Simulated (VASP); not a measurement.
# YAu2 (I4/mmm) in VASP: further runs

The runs below take YAu2 through single point, with PBEsol.

Program: VASP 6.6.1. These are calculated values, not measurements. Logs are shortened: lines on timing, memory, paths and dates and some standing lists are left out, and cuts for length are marked.

### Step 1. The cell of the first run

The structure is tetragonal, space group I4/mmm (No. 139). The conventional cell has a = 3.689 Å, b = 3.689 Å, c = 8.950 Å, α = 90.00°, β = 90.00°, γ = 90.00°. Y (site symmetry 4/mmm) has 10 Au at 3.00 Å and 4 Y at 3.69 Å within 3.9 Å. Au (site symmetry 4mm) has 9 Au at 2.96 to 3.69 Å and 5 Y at 3.00 Å within 3.9 Å.

### Step 2. Single point, PBEsol

File INCAR:

```
PREC = Accurate ; ENCUT = 520
EDIFF = 1E-7 ; ISMEAR = 0
SIGMA = 0.15 ; LREAL = F
LASPH = T ; NELM = 60
ALGO = Normal ; ISIF = 2
LWAVE = F ; LCHARG = T
GGA = PS ; LELF = T
LVHAR = T ; NBANDS = 24
```

File KPOINTS:

```
Automatic mesh
0
Gamma
  11 11 11
```

File POSCAR:

```
YAu2
1.0
   -1.8447128585      1.8447128585      4.4751189842
    1.8447128585     -1.8447128585      4.4751189842
    1.8447128585      1.8447128585     -4.4751189842
Y Au
1 2
Direct
    0.0000000000      0.0000000000      0.0000000000
    0.6651470000      0.6651470000      0.0000000000
    0.3348530000      0.3348530000      0.0000000000
```

Potentials or basis: VASP PAW PBE potentials, release 64 (Y_sv, Au).

Started as:

```
$ cat potpaw_PBE.64/Y_sv/POTCAR potpaw_PBE.64/Au/POTCAR > POTCAR
$ mpirun -np 1 vasp_std > vasp.out
```

OUTCAR:

```text
PREC = Accurate
   ENCUT = 520
   EDIFF = 1E-7
   ISMEAR = 0
   LREAL = F
   LASPH = T
   NELM = 60
   ISIF = 2
   GGA = PS

 ion  position               nearest neighbor table
   1  0.000  0.000  0.000-   2 3.00   3 3.00   2 3.00   3 3.00   2 3.00   2 3.00   2 3.00   3 3.00
                             3 3.00   3 3.00
   2  0.665  0.665  0.000-   3 2.96   1 3.00   1 3.00   1 3.00   1 3.00   1 3.00   3 3.02   3 3.02
                             3 3.02   3 3.02
   3  0.335  0.335  0.000-   2 2.96   1 3.00   1 3.00   1 3.00   1 3.00   1 3.00   2 3.02   2 3.02
                             2 3.02   2 3.02

  LATTYP: Found a body centered tetragonal cell.
 ALAT       =     3.6894257170
 C/A-ratio  =     2.4259162956

  Lattice vectors:

 A1 = (  -1.8447128585,   1.8447128585,   4.4751189842)
 A2 = (   1.8447128585,  -1.8447128585,   4.4751189842)
 A3 = (   1.8447128585,   1.8447128585,  -4.4751189842)

Analysis of symmetry for initial positions (statically):
=====================================================================
 Subroutine PRICEL returns:
 Original cell was already a primitive cell.

 Routine SETGRP: Setting up the symmetry group for a
 body centered tetragonal supercell.

 Subroutine GETGRP returns: Found 16 space group operations
 (whereof 16 operations were pure point group operations)
 out of a pool of 16 trial point group operations.

The static configuration has the point symmetry D_4h.

Analysis of symmetry for dynamics (positions and initial velocities):
=====================================================================
 Subroutine PRICEL returns:
 Original cell was already a primitive cell.

 Routine SETGRP: Setting up the symmetry group for a
 body centered tetragonal supercell.

 Subroutine GETGRP returns: Found 16 space group operations
 (whereof 16 operations were pure point group operations)
 out of a pool of 16 trial point group operations.

The dynamic configuration has the point symmetry D_4h.

 Subroutine INISYM returns: Found 16 space group operations
 (whereof 16 operations are pure point group operations),
 and found     1 'primitive' translations

----------------------------------------------------------------------------------------

                                     Primitive cell

  volume of cell :      60.9147

  direct lattice vectors                    reciprocal lattice vectors
    -1.844712859  1.844712859  4.475118984     0.000000000  0.271044893  0.111728873
     1.844712859 -1.844712859  4.475118984     0.271044893  0.000000000  0.111728873
     1.844712859  1.844712859 -4.475118984     0.271044893  0.271044893  0.000000000

  length of vectors
     5.180021330  5.180021330  5.180021330     0.293170045  0.293170045  0.383315364

  position of ions in fractional coordinates (direct lattice)
     0.000000000  0.000000000  0.000000000
     0.665147000  0.665147000  0.000000000
     0.334853000  0.334853000  0.000000000

  ion indices of the primitive-cell ions
   primitive index   ion index
                 1           1
                 2           2
                 3           3

----------------------------------------------------------------------------------------

 KPOINTS: Automatic mesh

Automatic generation of k-mesh.
 Grid dimensions read from file:
 generate k-points for:   11   11   11

 Generating k-lattice:

  Cartesian coordinates                     Fractional coordinates (reciprocal lattice)
     0.000000000  0.024640445  0.010157170     0.090909091  0.000000000 -0.000000000
     0.024640445  0.000000000  0.010157170     0.000000000  0.090909091 -0.000000000
     0.024640445  0.024640445  0.000000000     0.000000000  0.000000000  0.090909091

  Length of vectors
     0.026651822  0.026651822  0.034846851

  Shift w.r.t. Gamma in fractional coordinates (k-lattice)
     0.000000000  0.000000000  0.000000000

 Subroutine IBZKPT returns following result:
 ===========================================

 Found    126 irreducible k-points:

 Following reciprocal coordinates:
            Coordinates               Weight
  0.000000  0.000000  0.000000      1.000000
  0.090909 -0.000000  0.000000      8.000000
  0.181818  0.000000  0.000000      8.000000
  0.272727 -0.000000  0.000000      8.000000
  0.363636 -0.000000  0.000000      8.000000
  0.454545 -0.000000  0.000000      8.000000
[... 16 lines left out ...]
 -0.272727  0.181818 -0.000000     16.000000
 -0.181818  0.181818  0.000000      4.000000
 [... further k-points ...]
   k-points           NKPTS =    126   k-points in BZ     NKDIM =    126   number of bands    NBANDS=     24
   number of dos      NEDOS =    301   number of ions     NIONS =      3
   total plane-waves  NPLWV =  64000
   dimension x,y,z NGX =    40 NGY =   40 NGZ =   40
   dimension x,y,z NGXF=    80 NGYF=   80 NGZF=   80
   ions per type =               1   2
   NGX,Y,Z   is equivalent  to a cutoff of  12.84, 12.84, 12.84 a.u.
   NGXF,Y,Z  is equivalent  to a cutoff of  25.67, 25.67, 25.67 a.u.
 SYSTEM =  unknown system
   PREC   = accura    normal or accurate (medium, high low for compatibility)
   ISTART =      0    job   : 0-new  1-cont  2-samecut
   ICHARG =      2    charge: 1-file 2-atom 10-const
   ISPIN  =      1    spin polarized calculation?
   LNONCOLLINEAR =      F non collinear calculations
   LSORBIT =      F    spin-orbit coupling
   LASPH  =      T    aspherical Exc in radial PAW
   ENCUT  =  520.0 eV  38.22 Ry    6.18 a.u.   9.63  9.63  9.63*2*pi/ulx,y,z
   NELM   =     60;   NELMIN=  2; NELMDL= -5     # of ELM steps
   EDIFF  = 0.1E-06   stopping-criterion for ELM
   LREAL  =      F    real-space projection
   EDIFFG = 0.1E-05   stopping-criterion for IOM
   NSW    =      0    number of steps for IOM
   IBRION =     -1    ionic relax: 0-MD 1-quasi-New 2-CG
   NFREE  =      0    steps in history (QN), initial steepest desc. (CG)
   ISIF   =      2    stress and relaxation
   ISYM   =      2    0-nonsym 1-usesym 2-fastsym
   POTIM  = 0.5000    time-step for ionic-motion
   TEBEG  =    0.0;   TEEND  =   0.0 temperature during run
   PSTRESS=    0.0 pullay stress
   NELECT =      33.0000    total number of electrons
   NUPDOWN=      -1.0000    fix difference up-down
   EMIN   =  10.00;   EMAX   =-10.00  energy-range for DOS
   EFERMI =   0.00;   METHOD = LEGACY
   ISMEAR =     0;   SIGMA  =   0.15  broadening in eV -4-tet -1-fermi 0-gaus
   EFERMI_NEDOS =   21; number of points for ismear=-14 and -15
   IALGO  =     38    algorithm
   IMIX   =      4    mixing-type and parameters
     AMIX     =   0.40;   BMIX     =  1.00
     AMIX_MAG =   1.60;   BMIX_MAG =  1.00
  volume/ion in A,a.u.               =      20.30       137.02
  Fermi-wavevector in a.u.,A,eV,Ry     =   1.334562  2.521957 24.232736  1.781056
  Thomas-Fermi vector in A             =   2.463334
   LORBIT       =      0    0 simple, 1 ext, 2 COOP (PROOUT), +10 PAW based schemes
   GGA     = PS    functional components
   LHFCALC =     F    Hartree Fock is set to
   AEXX    =    0.0000 exact exchange contribution
   IVDW    =     0    specifies the selected vdW correction
   LEPSILON=     F    determine dielectric tensor
   LRPA    =     F    only Hartree local field effects (RPA)
 non-spin polarized calculation
 Gauss-broadening in eV      SIGMA  =   0.15
  energy-cutoff  :      520.00
  volume of cell :       60.91
 maximum number of plane-waves:      1665
   NGX = 19   NGY = 19   NGZ = 19

 number of electron      33.0000002 magnetization

 Free energy of the ion-electron system (eV)
  ---------------------------------------------------
  ext. energy  EPLUGINS =         0.00000000
  ---------------------------------------------------
  free energy    TOTEN  =       -17.29832206 eV

  energy without entropy =      -17.28452958  energy(sigma->0) =      -17.29142582

 E-fermi :   7.1015     XC(G=0): -11.7809

 val. band max:        7.0900079794   @ k =  -0.3636  -0.4545   0.0909
 cond. band min:       7.1055168744   @ k =  -0.3636   0.4545   0.2727
 fundamental gap:      0.0155088951
 Fermi energy:         7.1015406454

 k-point     1 :       0.0000    0.0000    0.0000
  band No.  band energies     occupation
      1     -35.3385      2.00000
      2     -15.4248      2.00000
      3     -15.3062      2.00000
      4     -15.3062      2.00000
      5      -1.2084      2.00000
      6       1.4790      2.00000
[... 16 lines left out ...]
     23      16.2260      0.00000
     24      16.6305      0.00000

 k-point     2 :       0.0909   -0.0000    0.0000
  band No.  band energies     occupation
      1     -35.3371      2.00000
      2     -15.4227      2.00000
      3     -15.3284      2.00000
      4     -15.3046      2.00000
      5      -1.0631      2.00000
      6       1.4898      2.00000
[... 16 lines left out ...]
     23      15.3408      0.00000
     24      15.9667      0.00000

 k-point     3 :       0.1818    0.0000    0.0000
  band No.  band energies     occupation
      1     -35.3333      2.00000
      2     -15.4175      2.00000
      3     -15.3867      2.00000
      4     -15.3001      2.00000
      5      -0.6459      2.00000
      6       1.4821      2.00000
[... 16 lines left out ...]
     23      14.2274      0.00000
     24      15.6985      0.00000

 k-point     4 :       0.2727   -0.0000    0.0000
  band No.  band energies     occupation
      1     -35.3283      2.00000
      2     -15.4635      2.00000
      3     -15.4085      2.00000
      4     -15.2943      2.00000
      5      -0.0229      2.00000
      6       1.3264      2.00000
[... 16 lines left out ...]
     23      13.8600      0.00000
     24      15.6965      0.00000

 k-point     5 :       0.3636   -0.0000    0.0000
  band No.  band energies     occupation
      1     -35.3238      2.00000
      2     -15.5312      2.00000
      3     -15.4015      2.00000
      4     -15.2889      2.00000
      5       0.6326      2.00000
      6       1.0847      2.00000
[... 16 lines left out ...]
     23      14.3769      0.00000
     24      15.7755      0.00000

 k-point     6 :       0.4545   -0.0000    0.0000
  band No.  band energies     occupation
      1     -35.3210      2.00000
      2     -15.5709      2.00000
      3     -15.3972      2.00000
      4     -15.2856      2.00000
      5       0.8130      2.00000
      6       1.1725      2.00000
[... 16 lines left out ...]
     23      14.8278      0.00000
     24      15.8941      0.00000
[... 379 lines left out ...]
 k-point    21 :      -0.4545    0.1818   -0.0000
  band No.  band energies     occupation
      1     -35.3166      2.00000
      2     -15.5585      2.00000
      3     -15.3917      2.00000
      4     -15.3598      2.00000
      5       1.0015      2.00000
      6       1.2015      2.00000
[... 16 lines left out ...]
     23      13.4951      0.00000
     24      15.4102      0.00000

 k-point    22 :      -0.3636    0.1818    0.0000
  band No.  band energies     occupation
      1     -35.3193      2.00000
      2     -15.5197      2.00000
      3     -15.3941      2.00000
      4     -15.3641      2.00000
      5       0.5854      2.00000
      6       1.2836      2.00000
[... 16 lines left out ...]
     23      13.7588      0.00000
     24      15.4373      0.00000

 k-point    23 :      -0.2727    0.1818   -0.0000
  band No.  band energies     occupation
      1     -35.3237      2.00000
      2     -15.4535      2.00000
      3     -15.3997      2.00000
      4     -15.3712      2.00000
      5       0.0860      2.00000
      6       1.4577      2.00000
[... 16 lines left out ...]
     23      14.1722      0.00000
     24      15.4756      0.00000

 k-point    24 :      -0.1818    0.1818    0.0000
  band No.  band energies     occupation
      1     -35.3285      2.00000
      2     -15.4068      2.00000
      3     -15.3841      2.00000
      4     -15.3747      2.00000
      5      -0.3461      2.00000
      6       1.6334      2.00000
[... 16 lines left out ...]
     23      14.7006      0.00000
     24      15.3867      0.00000

 [... further k-points ...]
[... 5 lines left out ...]
  --------------------------------------------------------------------------------------
  -------------------------------------------------------------------------------------
  Total       -0.2761678     -0.2761678     -0.3250707      0.0000000      0.0000000     -0.0000000
  in kB       -7.2637603     -7.2637603     -8.5500038      0.0000000      0.0000000     -0.0000000
  external PRESSURE =      -7.6925081 kB  Pullay stress =       0.0000000 kB

 VOLUME and BASIS-vectors are now :
 -----------------------------------------------------------------------------
  energy-cutoff  :      520.00
  volume of cell :       60.91
      direct lattice vectors                 reciprocal lattice vectors
    -1.844712859  1.844712859  4.475118984     0.000000000  0.271044893  0.111728873
     1.844712859 -1.844712859  4.475118984     0.271044893  0.000000000  0.111728873
     1.844712859  1.844712859 -4.475118984     0.271044893  0.271044893  0.000000000

 POSITION                                       TOTAL-FORCE (eV/Angst)
 -----------------------------------------------------------------------------------
      0.00000      0.00000      0.00000         0.000000      0.000000     -0.000000
      0.00000      0.00000      5.95322        -0.000000     -0.000000      0.067959
      0.00000      0.00000      2.99701         0.000000      0.000000     -0.067959
 -----------------------------------------------------------------------------------
    total drift:                                0.000000      0.000000     -0.000000

  FREE ENERGIE OF THE ION-ELECTRON SYSTEM (eV)
  ---------------------------------------------------
  free  energy   TOTEN  =       -17.2983220642 eV

  energy  without entropy=      -17.2845295813  energy(sigma->0) =      -17.29142582
```

Run time: 3 min. Hardware: 1 thread of Intel Xeon 6975P-C (Granite Rapids), shared host; peak memory 0.39 GiB.

What came out:

- Free energy: -17.2983 eV
- Pressure: -0.8 GPa
- Largest force: 0.068 eV/Å
- Band gap on the k mesh: zero (an odd number of electrons rules out a gap without spin polarisation)

Forces in eV/Å, atoms in the order of the input:
```
Y    0.000  0.000  0.000
Au   0.000  0.000  0.068
Au   0.000  0.000 -0.068
```

Caveat: the PAW data sets were made with another functional, which shifts forces and pressure a little; spin-orbit coupling is left out, which moves the levels of the heavy elements.

(Continued in part 2 of 3.)

The gap in the log of VASP goes by the Fermi energy; the results here count the filled bands.